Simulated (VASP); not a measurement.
# Sr3Mg (Fm-3m) in VASP: single point with PBEsol

Aim: the single point of Sr3Mg with PBEsol.

Everything below comes from runs of VASP 6.6.1. Logs are shortened: lines on timing, memory, paths and dates and some standing lists are left out, and cuts for length are marked.

**1. The cell of the first run**

The structure is cubic, space group Fm-3m (No. 225). Conventional cell: a = 8.892 Å, b = 8.892 Å, c = 8.892 Å, α = 90.00°, β = 90.00°, γ = 90.00°. Sr (site symmetry m-3m) has 8 Sr at 3.85 Å and 6 Mg at 4.45 Å within 5.1 Å. Sr (site symmetry -43m) has 10 Sr at 3.85 to 4.45 Å and 4 Mg at 3.85 Å within 5.1 Å. Within 5.1 Å of Mg (site symmetry m-3m) lie 14 Sr at 3.85 to 4.45 Å.

**2. Single point, PBEsol**

File POSCAR:

```
Sr3Mg
1.0
    0.0000000000      4.4459280000      4.4459280000
    4.4459280000      0.0000000000      4.4459280000
    4.4459280000      4.4459280000      0.0000000000
Sr Mg
3 1
Direct
    0.5000000000      0.5000000000      0.5000000000
    0.7500000000      0.7500000000      0.7500000000
    0.2500000000      0.2500000000      0.2500000000
    0.0000000000      0.0000000000      0.0000000000
```

File INCAR.step1:

```
  PREC = Accurate
  ENCUT = 520
  EDIFF = 1E-6
  ISMEAR = 1
  SIGMA = 0.1
  LREAL = F
  LASPH = T
  NELM = 60
  ALGO = Normal
  ISIF = 2
  LWAVE = F
  LCHARG = T
  GGA = PS
  NBANDS = 24
```

File KPOINTS.step1:

```
regular mesh
0
Gamma
  5 5 5
```

File INCAR.step2:

```
  PREC = Accurate
  ENCUT = 520
  EDIFF = 1E-6
  ISMEAR = -5
  SIGMA = 0.1
  LREAL = F
  LASPH = T
  NELM = 60
  ALGO = Normal
  ISIF = 2
  LWAVE = F
  LCHARG = F
  GGA = PS
  LORBIT = 11
  NEDOS = 1001
  ICHARG = 11
```

File KPOINTS.step2:

```
regular mesh
0
Gamma
  8 8 8
```

Potentials or basis: VASP PAW PBE potentials, release 64 (Sr_sv, Mg).

Started as:

```console
cat potpaw_PBE.64/Sr_sv/POTCAR potpaw_PBE.64/Mg/POTCAR > POTCAR
cp INCAR.step1 INCAR
cp KPOINTS.step1 KPOINTS
mpirun -np 1 vasp_std > vasp.out
cp INCAR.step2 INCAR
cp KPOINTS.step2 KPOINTS
mpirun -np 1 vasp_std > vasp.out
```

OUTCAR:

```text
PREC = Accurate
   ENCUT = 520
   EDIFF = 1E-6
   ISMEAR = -5
   LREAL = F
   LASPH = T
   NELM = 60
   ISIF = 2
   GGA = PS
   LORBIT = 11
   ICHARG = 11

 ion  position               nearest neighbor table
   1  0.500  0.500  0.500-   3 3.85   3 3.85   3 3.85   2 3.85   3 3.85   2 3.85   2 3.85   2 3.85

   2  0.750  0.750  0.750-   1 3.85   1 3.85   1 3.85   1 3.85   4 3.85   4 3.85   4 3.85   4 3.85
                             3 4.45   3 4.45   3 4.45   3 4.45   3 4.45   3 4.45
   3  0.250  0.250  0.250-   4 3.85   4 3.85   4 3.85   1 3.85   4 3.85   1 3.85   1 3.85   1 3.85
                             2 4.45   2 4.45   2 4.45   2 4.45   2 4.45   2 4.45
   4  0.000  0.000  0.000-   2 3.85   2 3.85   2 3.85   2 3.85   3 3.85   3 3.85   3 3.85   3 3.85

  LATTYP: Found a face centered cubic cell.
 ALAT       =     8.8918560000

  Lattice vectors:

 A1 = (   0.0000000000,   4.4459280000,   4.4459280000)
 A2 = (   4.4459280000,   0.0000000000,   4.4459280000)
 A3 = (   4.4459280000,   4.4459280000,   0.0000000000)

Analysis of symmetry for initial positions (statically):
=====================================================================
 Subroutine PRICEL returns:
 Original cell was already a primitive cell.

 Routine SETGRP: Setting up the symmetry group for a
 face centered cubic supercell.

 Subroutine GETGRP returns: Found 48 space group operations
 (whereof 48 operations were pure point group operations)
 out of a pool of 48 trial point group operations.

The static configuration has the point symmetry O_h .

Analysis of symmetry for dynamics (positions and initial velocities):
=====================================================================
 Subroutine PRICEL returns:
 Original cell was already a primitive cell.

 Routine SETGRP: Setting up the symmetry group for a
 face centered cubic supercell.

 Subroutine GETGRP returns: Found 48 space group operations
 (whereof 48 operations were pure point group operations)
 out of a pool of 48 trial point group operations.

The dynamic configuration has the point symmetry O_h .

 Subroutine INISYM returns: Found 48 space group operations
 (whereof 48 operations are pure point group operations),
 and found     1 'primitive' translations

----------------------------------------------------------------------------------------

                                     Primitive cell

  volume of cell :     175.7589

  direct lattice vectors                    reciprocal lattice vectors
     0.000000000  4.445928000  4.445928000    -0.112462460  0.112462460  0.112462460
     4.445928000  0.000000000  4.445928000     0.112462460 -0.112462460  0.112462460
     4.445928000  4.445928000  0.000000000     0.112462460  0.112462460 -0.112462460

  length of vectors
     6.287491675  6.287491675  6.287491675     0.194790695  0.194790695  0.194790695

  position of ions in fractional coordinates (direct lattice)
     0.500000000  0.500000000  0.500000000
     0.750000000  0.750000000  0.750000000
     0.250000000  0.250000000  0.250000000
     0.000000000  0.000000000  0.000000000

  ion indices of the primitive-cell ions
   primitive index   ion index
                 1           1
                 2           2
                 3           3
                 4           4

----------------------------------------------------------------------------------------

 KPOINTS: regular mesh

Automatic generation of k-mesh.
 Grid dimensions read from file:
 generate k-points for:    8    8    8

 Generating k-lattice:

  Cartesian coordinates                     Fractional coordinates (reciprocal lattice)
    -0.014057808  0.014057808  0.014057808     0.125000000  0.000000000  0.000000000
     0.014057808 -0.014057808  0.014057808     0.000000000  0.125000000  0.000000000
     0.014057808  0.014057808 -0.014057808     0.000000000  0.000000000  0.125000000

  Length of vectors
     0.024348837  0.024348837  0.024348837

  Shift w.r.t. Gamma in fractional coordinates (k-lattice)
     0.000000000  0.000000000  0.000000000

 TETIRR: Found     76 inequivalent tetrahedra from     3072

 Subroutine IBZKPT returns following result:
 ===========================================

 Found     29 irreducible k-points:

 Following reciprocal coordinates:
            Coordinates               Weight
  0.000000  0.000000  0.000000      1.000000
  0.125000  0.000000  0.000000      8.000000
  0.250000  0.000000  0.000000      8.000000
  0.375000  0.000000  0.000000      8.000000
  0.500000  0.000000  0.000000      4.000000
  0.125000  0.125000  0.000000      6.000000
[... 16 lines left out ...]
  0.500000  0.250000  0.125000     48.000000
 -0.375000  0.250000  0.125000     24.000000
 [... further k-points ...]
   k-points           NKPTS =     29   k-points in BZ     NKDIM =     29   number of bands    NBANDS=     20
   number of dos      NEDOS =   1001   number of ions     NIONS =      4
   total plane-waves  NPLWV = 110592
   dimension x,y,z NGX =    48 NGY =   48 NGZ =   48
   dimension x,y,z NGXF=    96 NGYF=   96 NGZF=   96
   ions per type =               3   1
   NGX,Y,Z   is equivalent  to a cutoff of  12.69, 12.69, 12.69 a.u.
   NGXF,Y,Z  is equivalent  to a cutoff of  25.38, 25.38, 25.38 a.u.
 SYSTEM =  unknown system
   PREC   = accura    normal or accurate (medium, high low for compatibility)
   ISTART =      0    job   : 0-new  1-cont  2-samecut
   ICHARG =     11    charge: 1-file 2-atom 10-const
   ISPIN  =      1    spin polarized calculation?
   LNONCOLLINEAR =      F non collinear calculations
   LSORBIT =      F    spin-orbit coupling
   LASPH  =      T    aspherical Exc in radial PAW
   ENCUT  =  520.0 eV  38.22 Ry    6.18 a.u.  11.69 11.69 11.69*2*pi/ulx,y,z
   NELM   =     60;   NELMIN=  2; NELMDL=  0     # of ELM steps
   EDIFF  = 0.1E-05   stopping-criterion for ELM
   LREAL  =      F    real-space projection
   EDIFFG = 0.1E-04   stopping-criterion for IOM
   NSW    =      0    number of steps for IOM
   IBRION =     -1    ionic relax: 0-MD 1-quasi-New 2-CG
   NFREE  =      0    steps in history (QN), initial steepest desc. (CG)
   ISIF   =      2    stress and relaxation
   ISYM   =      2    0-nonsym 1-usesym 2-fastsym
   POTIM  = 0.5000    time-step for ionic-motion
   TEBEG  =    0.0;   TEEND  =   0.0 temperature during run
   PSTRESS=    0.0 pullay stress
   NELECT =      32.0000    total number of electrons
   NUPDOWN=      -1.0000    fix difference up-down
   EMIN   =  10.00;   EMAX   =-10.00  energy-range for DOS
   EFERMI =   0.00;   METHOD = LEGACY
   ISMEAR =    -5;   SIGMA  =   0.10  broadening in eV -4-tet -1-fermi 0-gaus
   EFERMI_NEDOS =   21; number of points for ismear=-14 and -15
   IALGO  =     38    algorithm
   IMIX   =      4    mixing-type and parameters
     AMIX     =   0.40;   BMIX     =  1.00
     AMIX_MAG =   1.60;   BMIX_MAG =  1.00
  volume/ion in A,a.u.               =      43.94       296.52
  Fermi-wavevector in a.u.,A,eV,Ry     =   0.927867  1.753414 11.713762  0.860937
  Thomas-Fermi vector in A             =   2.053983
   LORBIT       =     11    0 simple, 1 ext, 2 COOP (PROOUT), +10 PAW based schemes
   GGA     = PS    functional components
   LHFCALC =     F    Hartree Fock is set to
   AEXX    =    0.0000 exact exchange contribution
   IVDW    =     0    specifies the selected vdW correction
   LEPSILON=     F    determine dielectric tensor
   LRPA    =     F    only Hartree local field effects (RPA)
 non-spin polarized calculation
 Fermi weights with tetrahedron method with Bloechl corrections
  energy-cutoff  :      520.00
  volume of cell :      175.76
 maximum number of plane-waves:      4766

 number of electron      32.0000000 magnetization

 Free energy of the ion-electron system (eV)
  ---------------------------------------------------
  ext. energy  EPLUGINS =         0.00000000
  ---------------------------------------------------
  free energy    TOTEN  =        -7.05563259 eV

  energy without entropy =       -7.05563259  energy(sigma->0) =       -7.05563259

 E-fermi :   1.7205     XC(G=0):  -7.8099

 val. band max:        1.7885778259   @ k =   0.2500   0.2500   0.0000
 cond. band min:       1.6334361701   @ k =  -0.3750   0.2500   0.0000
 fundamental gap:     -0.1551416558
 Fermi energy:         1.7204870652

 k-point     1 :       0.0000    0.0000    0.0000
  band No.  band energies     occupation
      1     -34.6417      2.00000
      2     -34.4759      2.00000
      3     -34.4718      2.00000
      4     -16.7157      2.00000
      5     -16.7157      2.00000
      6     -16.7157      2.00000
[... 12 lines left out ...]
     19       2.7716      0.00000
     20       2.7716      0.00000

 k-point     2 :       0.1250    0.0000    0.0000
  band No.  band energies     occupation
      1     -34.6413      2.00000
      2     -34.4760      2.00000
      3     -34.4721      2.00000
      4     -16.7193      2.00000
      5     -16.7193      2.00000
      6     -16.7184      2.00000
[... 12 lines left out ...]
     19       2.5940      0.00000
     20       2.7758      0.00000
[... 465 lines left out ...]
      3     -34.4746      2.00000
      4     -16.7489      2.00000
      5     -16.7361      2.00000
      6     -16.7168      2.00000
[... 12 lines left out ...]
     19       2.7214      0.00000
     20       3.0469      0.00000

 k-point    24 :      -0.3750    0.2500    0.1250
  band No.  band energies     occupation
      1     -34.6381      2.00000
      2     -34.4759      2.00000
      3     -34.4754      2.00000
      4     -16.7518      2.00000
      5     -16.7310      2.00000
      6     -16.7225      2.00000
[... 12 lines left out ...]
     19       2.9124      0.00000
     20       3.0752      0.00000

 [... further k-points ...]

------------------------ aborting loop because EDIFF is reached ----------------------------------------

  FORCE on cell =-STRESS in cart. coord.  units (eV):
  Direction    XX          YY          ZZ          XY          YZ          ZX
  --------------------------------------------------------------------------------------
  -------------------------------------------------------------------------------------
  Total       -0.7561196     -0.7561196     -0.7561196      0.0000000     -0.0000000      0.0000000
  in kB       -6.8926119     -6.8926119     -6.8926119      0.0000000     -0.0000000      0.0000000
  external PRESSURE =      -6.8926119 kB  Pullay stress =       0.0000000 kB

 VOLUME and BASIS-vectors are now :
 -----------------------------------------------------------------------------
  energy-cutoff  :      520.00
  volume of cell :      175.76
      direct lattice vectors                 reciprocal lattice vectors
     0.000000000  4.445928000  4.445928000    -0.112462460  0.112462460  0.112462460
     4.445928000  0.000000000  4.445928000     0.112462460 -0.112462460  0.112462460
     4.445928000  4.445928000  0.000000000     0.112462460  0.112462460 -0.112462460

 POSITION                                       TOTAL-FORCE (eV/Angst)
 -----------------------------------------------------------------------------------
      4.44593      4.44593      4.44593        -0.000000     -0.000000      0.000000
      6.66889      6.66889      6.66889        -0.000000      0.000000      0.000000
      2.22296      2.22296      2.22296         0.000000     -0.000000     -0.000000
      0.00000      0.00000      0.00000        -0.000000     -0.000000      0.000000
 -----------------------------------------------------------------------------------
    total drift:                               -0.000000     -0.000000     -0.000000

  FREE ENERGIE OF THE ION-ELECTRON SYSTEM (eV)
  ---------------------------------------------------
  free  energy   TOTEN  =        -7.0556325889 eV

  energy  without entropy=       -7.0556325889  energy(sigma->0) =       -7.05563259

 total charge

# of ion       s       p       d       tot
------------------------------------------
    1        2.074   5.677   0.173   7.924
    2        2.055   5.696   0.166   7.917
    3        2.055   5.696   0.166   7.917
    4        0.214   0.091   0.003   0.307
--------------------------------------------------
tot          6.399  17.159   0.507  24.065
```

Wall time 2.2 min (1 thread of Intel Xeon 8259CL, shared host); peak memory 0.35 GiB.

Results:

| Property | Result |
| --- | --- |
| Valence electrons inside the program's atomic spheres | Sr 7.92; Mg 0.31 |

Caveat: the PAW data sets were made with another functional, which shifts forces and pressure a little.
